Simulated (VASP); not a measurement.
# YVSe2O8 (Aem2) in VASP: electric field gradients with PBE

Aim: the electric field gradients of YVSe2O8 with PBE.

Program: VASP 6.6.1. These are calculated values, not measurements. Logs are shortened: lines on timing, memory, paths and dates and some standing lists are left out, and cuts for length are marked.

## Step 1: The structure

It takes space group Aem2 (No. 39, orthorhombic). The conventional cell has a = 10.744 Å, b = 7.369 Å, c = 8.110 Å, α = 90.00°, β = 90.00°, γ = 90.00°. Around Y (site symmetry 2) lie 8 O at 2.34 to 2.45 Å. V (site symmetry 2) has 1 O at 1.64 Å as nearest neighbours. Se (site symmetry m) is surrounded by 3 O at 1.73 to 1.76 Å. Around Se (site symmetry m) lie 3 O at 1.73 to 1.76 Å. O (site symmetry 1) is surrounded by 1 Se at 1.76 Å and 1 V at 1.97 Å. Around O (site symmetry 2) lie 1 V at 1.64 Å. O (site symmetry m) has 2 V at 1.90 Å as nearest neighbours. O (site symmetry m) is surrounded by 1 Se at 1.73 Å.

The cell comes from a database or a generator and needn't be the stable form of this composition.

## Step 2: Electric field gradients, PBE

INCAR

```
PREC     = Accurate       # precision mode
ENCUT    = 520            # plane-wave cutoff, eV
EDIFF    = 1E-8           # SCF threshold, eV
ISMEAR   = -1             # smearing method
SIGMA    = 0.02           # smearing width, eV
LREAL    = Auto         
LASPH    = T              # aspherical terms in the spheres
NELM     = 100            # most SCF steps
ALGO     = Fast           # electronic algorithm
ISIF     = 2              # what is computed and relaxed
LWAVE    = F              # write WAVECAR
LCHARG   = F              # write CHGCAR
GGA      = PE             # functional
LEFG     = T            
NBANDS   = 102            # bands
```

KPOINTS

```
regular mesh
0
Gamma
  2 4 4
```

POSCAR

```
YVSe2O8
1.0
   10.7438370000      0.0000000000      0.0000000000
    0.0000000000      3.6842830000      4.0550810000
    0.0000000000     -3.6842830000      4.0550810000
Y V Se O
2 2 4 16
Direct
    0.5000000000      0.8429110000      0.8429110000
    0.5000000000      0.3429110000      0.3429110000
    0.0000000000      0.8574010000      0.8574010000
    0.0000000000      0.3574010000      0.3574010000
    0.7746420000      0.9491090000      0.4491090000
    0.2253580000      0.4491090000      0.9491090000
    0.7006450000      0.4061360000      0.9061360000
    0.2993550000      0.9061360000      0.4061360000
    0.8241050000      0.8767030000      0.7528970000
    0.1758950000      0.7528970000      0.8767030000
    0.1758950000      0.3767030000      0.2528970000
    0.8241050000      0.2528970000      0.3767030000
    0.0000000000      0.0601740000      0.0601740000
    0.0000000000      0.5601740000      0.5601740000
    0.9654790000      0.5721400000      0.0721400000
    0.0345210000      0.0721400000      0.5721400000
    0.6225030000      0.0192140000      0.5192140000
    0.3774970000      0.5192140000      0.0192140000
    0.6354510000      0.6056900000      0.1056900000
    0.3645490000      0.1056900000      0.6056900000
    0.6114920000      0.1568030000      0.0183210000
    0.3885080000      0.0183210000      0.1568030000
    0.3885080000      0.6568030000      0.5183210000
    0.6114920000      0.5183210000      0.6568030000
```

Potentials or basis: VASP PAW PBE potentials, release 64 (Y_sv, V_sv, Se, O).

The run is started by

```
$ cat potpaw_PBE.64/Y_sv/POTCAR potpaw_PBE.64/V_sv/POTCAR potpaw_PBE.64/Se/POTCAR potpaw_PBE.64/O/POTCAR > POTCAR
$ mpirun -np 1 vasp_std > vasp.out
```

OUTCAR:

```text
PREC = Accurate
   ENCUT = 520
   EDIFF = 1E-8
   ISMEAR = -1
   LREAL = Auto
   LASPH = T
   NELM = 100
   ISIF = 2
   GGA = PE

 ion  position               nearest neighbor table
   1  0.500  0.843  0.843-  17 2.34  18 2.34  19 2.35  20 2.35  21 2.37  22 2.37  23 2.45  24 2.45
                             7 3.21   8 3.21   2 3.68   2 3.68   2 4.06   2 4.06
   2  0.500  0.343  0.343-  17 2.34  18 2.34  19 2.35  20 2.35  23 2.37  24 2.37  21 2.45  22 2.45
                             7 3.21   8 3.21   1 3.68   1 3.68   1 4.06   1 4.06
   3  0.000  0.857  0.857-  13 1.64  15 1.90  16 1.90  10 1.97   9 1.97  14 2.41
   4  0.000  0.357  0.357-  14 1.64  15 1.90  16 1.90  12 1.97  11 1.97  13 2.41
   5  0.775  0.949  0.449-  17 1.73  12 1.76   9 1.76
   6  0.225  0.449  0.949-  18 1.73  11 1.76  10 1.76
   7  0.701  0.406  0.906-  21 1.73  24 1.73  19 1.76   2 3.21   1 3.21
   8  0.299  0.906  0.406-  22 1.73  23 1.73  20 1.76   2 3.21   1 3.21
   9  0.824  0.877  0.753-   5 1.76   3 1.97
  10  0.176  0.753  0.877-   6 1.76   3 1.97
  11  0.176  0.377  0.253-   6 1.76   4 1.97
  12  0.824  0.253  0.377-   5 1.76   4 1.97
  13  0.000  0.060  0.060-   3 1.64   4 2.41
  14  0.000  0.560  0.560-   4 1.64   3 2.41
  15  0.965  0.572  0.072-   3 1.90   4 1.90
  16  0.035  0.072  0.572-   3 1.90   4 1.90
  17  0.623  0.019  0.519-   5 1.73   2 2.34   1 2.34
  18  0.377  0.519  0.019-   6 1.73   2 2.34   1 2.34
  19  0.635  0.606  0.106-   7 1.76   2 2.35   1 2.35
  20  0.365  0.106  0.606-   8 1.76   2 2.35   1 2.35
  21  0.611  0.157  0.018-   7 1.73   1 2.37   2 2.45
  22  0.389  0.018  0.157-   8 1.73   1 2.37   2 2.45
  23  0.389  0.657  0.518-   8 1.73   2 2.37   1 2.45
  24  0.611  0.518  0.657-   7 1.73   2 2.37   1 2.45

  LATTYP: Found a base centered orthorhombic cell.
 ALAT       =     7.3685660000
 B/A-ratio  =     1.1006431916
 C/A-ratio  =     1.4580634821

  Lattice vectors:

 A1 = (   0.0000000000,   3.6842830000,  -4.0550810000)
 A2 = (   0.0000000000,   3.6842830000,   4.0550810000)
 A3 = (  10.7438370000,   0.0000000000,   0.0000000000)

Analysis of symmetry for initial positions (statically):
=====================================================================
 Subroutine PRICEL returns:
 Original cell was already a primitive cell.

 Routine SETGRP: Setting up the symmetry group for a
 base centered orthorhombic supercell.

 Subroutine GETGRP returns: Found  4 space group operations
 (whereof  2 operations were pure point group operations)
 out of a pool of  8 trial point group operations.

The static configuration has the point symmetry C_2 .
 The point group associated with its full space group is C_2v.

Analysis of symmetry for dynamics (positions and initial velocities):
=====================================================================
 Subroutine PRICEL returns:
 Original cell was already a primitive cell.

 Routine SETGRP: Setting up the symmetry group for a
 base centered orthorhombic supercell.

 Subroutine GETGRP returns: Found  4 space group operations
 (whereof  2 operations were pure point group operations)
 out of a pool of  8 trial point group operations.

The dynamic configuration has the point symmetry C_2 .
 The point group associated with its full space group is C_2v.

 Subroutine INISYM returns: Found  4 space group operations
 (whereof  2 operations are pure point group operations),
 and found     1 'primitive' translations

----------------------------------------------------------------------------------------

                                     Primitive cell

  volume of cell :     321.0273

  direct lattice vectors                    reciprocal lattice vectors
    10.743837000  0.000000000  0.000000000     0.093076617  0.000000000  0.000000000
     0.000000000  3.684283000  4.055081000     0.000000000  0.135711616  0.123302099
     0.000000000 -3.684283000  4.055081000     0.000000000 -0.135711616  0.123302099

  length of vectors
[... 123 lines left out ...]
   POTIM  = 0.5000    time-step for ionic-motion
   TEBEG  =    0.0;   TEEND  =   0.0 temperature during run
   PSTRESS=    0.0 pullay stress
   NELECT =     168.0000    total number of electrons
   NUPDOWN=      -1.0000    fix difference up-down
   EMIN   =  10.00;   EMAX   =-10.00  energy-range for DOS
   EFERMI =   0.00;   METHOD = LEGACY
   ISMEAR =    -1;   SIGMA  =   0.02  broadening in eV -4-tet -1-fermi 0-gaus
   EFERMI_NEDOS =   21; number of points for ismear=-14 and -15
   IALGO  =     68    algorithm
   IMIX   =      4    mixing-type and parameters
     AMIX     =   0.40;   BMIX     =  1.00
     AMIX_MAG =   1.60;   BMIX_MAG =  1.00
  volume/ion in A,a.u.               =      13.38        90.27
  Fermi-wavevector in a.u.,A,eV,Ry     =   1.319261  2.493041 23.680243  1.740449
  Thomas-Fermi vector in A             =   2.449172
   LORBIT       =      0    0 simple, 1 ext, 2 COOP (PROOUT), +10 PAW based schemes
   GGA     = PE    functional components
   LHFCALC =     F    Hartree Fock is set to
   AEXX    =    0.0000 exact exchange contribution
   IVDW    =     0    specifies the selected vdW correction
   LEPSILON=     F    determine dielectric tensor
   LRPA    =     F    only Hartree local field effects (RPA)
 non-spin polarized calculation
 RMM-DIIS sequential band-by-band and
  energy-cutoff  :      520.00
  volume of cell :      321.03
 maximum number of plane-waves:      8664
 NGX is ok and might be reduce to    80
   NGX = 39   NGY = 21   NGZ = 21

 number of electron     168.0000003 magnetization

 Free energy of the ion-electron system (eV)
  ---------------------------------------------------
  ext. energy  EPLUGINS =         0.00000000
  ---------------------------------------------------
  free energy    TOTEN  =      -168.36730686 eV

  energy without entropy =     -168.36730686  energy(sigma->0) =     -168.36730686

 E-fermi :   3.0469     XC(G=0): -10.0627

 val. band max:        2.5381000766   @ k =   0.0000   0.0000   0.0000
 cond. band min:       3.5726629880   @ k =   0.0000   0.5000   0.5000
 fundamental gap:      1.0345629115
 Fermi energy:         3.0468965940

 k-point     1 :       0.0000    0.0000    0.0000
  band No.  band energies     occupation
      1     -62.4850      2.00000
      2     -62.4835      2.00000
      3     -38.5381      2.00000
      4     -38.5088      2.00000
      5     -36.4198      2.00000
      6     -36.4086      2.00000
[... 1375 lines left out ...]
     95       6.6093      0.00000
     96       6.9522      0.00000
 [bands above 96 left out]

------------------------ aborting loop because EDIFF is reached ----------------------------------------

  FORCE on cell =-STRESS in cart. coord.  units (eV):
  Direction    XX          YY          ZZ          XY          YZ          ZX
  --------------------------------------------------------------------------------------
  -------------------------------------------------------------------------------------
  Total       -1.5920497     -2.0928357     -2.5140848      0.0000000      0.0000000      0.0000000
  in kB       -7.9455738    -10.4448884    -12.5472510      0.0000000      0.0000000      0.0000000
  external PRESSURE =     -10.3125711 kB  Pullay stress =       0.0000000 kB

 VOLUME and BASIS-vectors are now :
 -----------------------------------------------------------------------------
  energy-cutoff  :      520.00
  volume of cell :      321.03
      direct lattice vectors                 reciprocal lattice vectors
    10.743837000  0.000000000  0.000000000     0.093076617  0.000000000  0.000000000
     0.000000000  3.684283000  4.055081000     0.000000000  0.135711616  0.123302099
     0.000000000 -3.684283000  4.055081000     0.000000000 -0.135711616  0.123302099

 POSITION                                       TOTAL-FORCE (eV/Angst)
 -----------------------------------------------------------------------------------
      5.37192      0.00000      6.83614        -0.000000     -0.000000      0.012311
      5.37192      0.00000      2.78106        -0.000000     -0.000000      0.012311
      0.00000      0.00000      6.95366        -0.000000     -0.000000      0.702739
      0.00000      0.00000      2.89858        -0.000000     -0.000000      0.702739
      8.32263      1.84214      5.66989         0.060720     -0.000000     -0.041515
      2.42121     -1.84214      5.66989        -0.060720     -0.000000     -0.041515
[... 16 lines left out ...]
      4.17407      0.51021      4.76522         0.076133     -0.024362     -0.015263
      6.56977     -0.51021      4.76522        -0.076133      0.024362     -0.015263
 -----------------------------------------------------------------------------------
    total drift:                               -0.000000     -0.000000      0.027072

  FREE ENERGIE OF THE ION-ELECTRON SYSTEM (eV)
  ---------------------------------------------------
  free  energy   TOTEN  =      -168.3673068646 eV

  energy  without entropy=     -168.3673068646  energy(sigma->0) =     -168.36730686

 Electric field gradients (V/A^2)
---------------------------------------------------------------------
 ion       V_xx      V_yy      V_zz      V_xy      V_xz      V_yz
---------------------------------------------------------------------
   1       7.475   -15.282     7.807     6.399    -0.000     0.000
   2       7.475   -15.282     7.807    -6.399    -0.000     0.000
   3      42.223   -37.249    -4.974    -2.597     0.000    -0.000
   4      42.223   -37.249    -4.974     2.597    -0.000    -0.000
   5     139.968   161.677  -301.645    -0.000    72.401    -0.000
   6     139.968   161.677  -301.645     0.000   -72.401     0.000
[... 16 lines left out ...]
  23      -3.128    39.024   -35.895   -94.736   -38.043    37.758
  24      -3.128    39.024   -35.895   -94.736    38.043   -37.758
---------------------------------------------------------------------

 Electric field gradients after diagonalization (V/A^2)
 (convention: |V_zz| > |V_xx| > |V_yy|)
----------------------------------------------------------------------
 ion       V_xx      V_yy      V_zz     asymmetry (V_yy - V_xx)/ V_zz
----------------------------------------------------------------------
   1       9.151     7.807   -16.957       0.079
   2       9.151     7.807   -16.957       0.079
   3     -37.333    -4.974    42.308       0.765
   4     -37.333    -4.974    42.308       0.765
   5     161.677   151.535  -313.212       0.032
   6     161.677   151.535  -313.212       0.032
[... 16 lines left out ...]
  23     -80.330   -51.589   131.918       0.218
  24     -80.330   -51.589   131.918       0.218
----------------------------------------------------------------------

           NMR quadrupolar parameters

 Cq : quadrupolar parameter    Cq=e*Q*V_zz/h
 eta: asymmetry parameters     (V_yy - V_xx)/ V_zz
 Q  : nuclear electric quadrupole moment in mb (millibarn)
----------------------------------------------------------------------
 ion       Cq(MHz)       eta       Q (mb)
----------------------------------------------------------------------
   1      -0.041       0.079       1.000
   2      -0.041       0.079       1.000
   3       0.102       0.765       1.000
   4       0.102       0.765       1.000
   5      -0.757       0.032       1.000
   6      -0.757       0.032       1.000
[... 16 lines left out ...]
  23       0.319       0.218       1.000
  24       0.319       0.218       1.000
----------------------------------------------------------------------
```

Wall time 13 min (1 thread of AMD EPYC 9R45 (Zen 5), shared host); peak memory 0.54 GiB.

Results:

| Item | Value |
| --- | --- |
| Free energy | -168.3673 eV |
| Pressure | -1.0 GPa |
| Largest force | 0.901 eV/Å |
| Band gap on the k mesh | 1.03 eV, indirect (least direct gap 1.05 eV) |

Forces on the atoms (eV/Å):
```
Y    0.000  0.000  0.012
Y    0.000  0.000  0.012
V    0.000  0.000  0.703
V    0.000  0.000  0.703
Se   0.061  0.000 -0.042
Se  -0.061  0.000 -0.042
Se   0.048  0.000  0.002
Se  -0.048  0.000  0.002
O    0.133  0.013  0.029
O   -0.133 -0.013  0.029
O   -0.133  0.013  0.029
O    0.133 -0.013  0.029
O    0.000  0.000 -0.901
O    0.000  0.000 -0.901
O    0.176  0.000  0.027
O   -0.176  0.000  0.027
O   -0.107  0.000  0.172
O    0.107  0.000  0.172
O   -0.128  0.000  0.000
O    0.128  0.000  0.000
O   -0.076 -0.024 -0.015
O    0.076  0.024 -0.015
O    0.076 -0.024 -0.015
O   -0.076  0.024 -0.015
```

Electric field gradients, principal values (V/Å²):
| atom | Vxx | Vyy | Vzz |
| --- | --- | --- | --- |
| 1 Y | 7.807 | 9.151 | -16.957 |
| 2 Y | 7.807 | 9.151 | -16.957 |
| 3 V | -4.974 | -37.333 | 42.308 |
| 4 V | -4.974 | -37.333 | 42.308 |
| 5 Se | 151.535 | 161.677 | -313.212 |
| 6 Se | 151.535 | 161.677 | -313.212 |
| 7 Se | 152.590 | 183.163 | -335.753 |
| 8 Se | 152.590 | 183.163 | -335.753 |
| 9 O | -39.797 | -91.931 | 131.728 |
| 10 O | -39.797 | -91.931 | 131.728 |
| 11 O | -39.797 | -91.931 | 131.728 |
| 12 O | -39.797 | -91.931 | 131.728 |
| 13 O | 2.910 | 16.156 | -19.066 |
| 14 O | 2.910 | 16.156 | -19.066 |
| 15 O | 28.867 | 38.390 | -67.257 |
| 16 O | 28.867 | 38.390 | -67.257 |
| 17 O | -59.380 | -88.566 | 147.946 |
| 18 O | -59.380 | -88.566 | 147.946 |
| 19 O | -61.493 | -75.393 | 136.886 |
| 20 O | -61.493 | -75.393 | 136.886 |
| 21 O | -51.589 | -80.330 | 131.918 |
| 22 O | -51.589 | -80.330 | 131.918 |
| 23 O | -51.589 | -80.330 | 131.918 |
| 24 O | -51.589 | -80.330 | 131.918 |
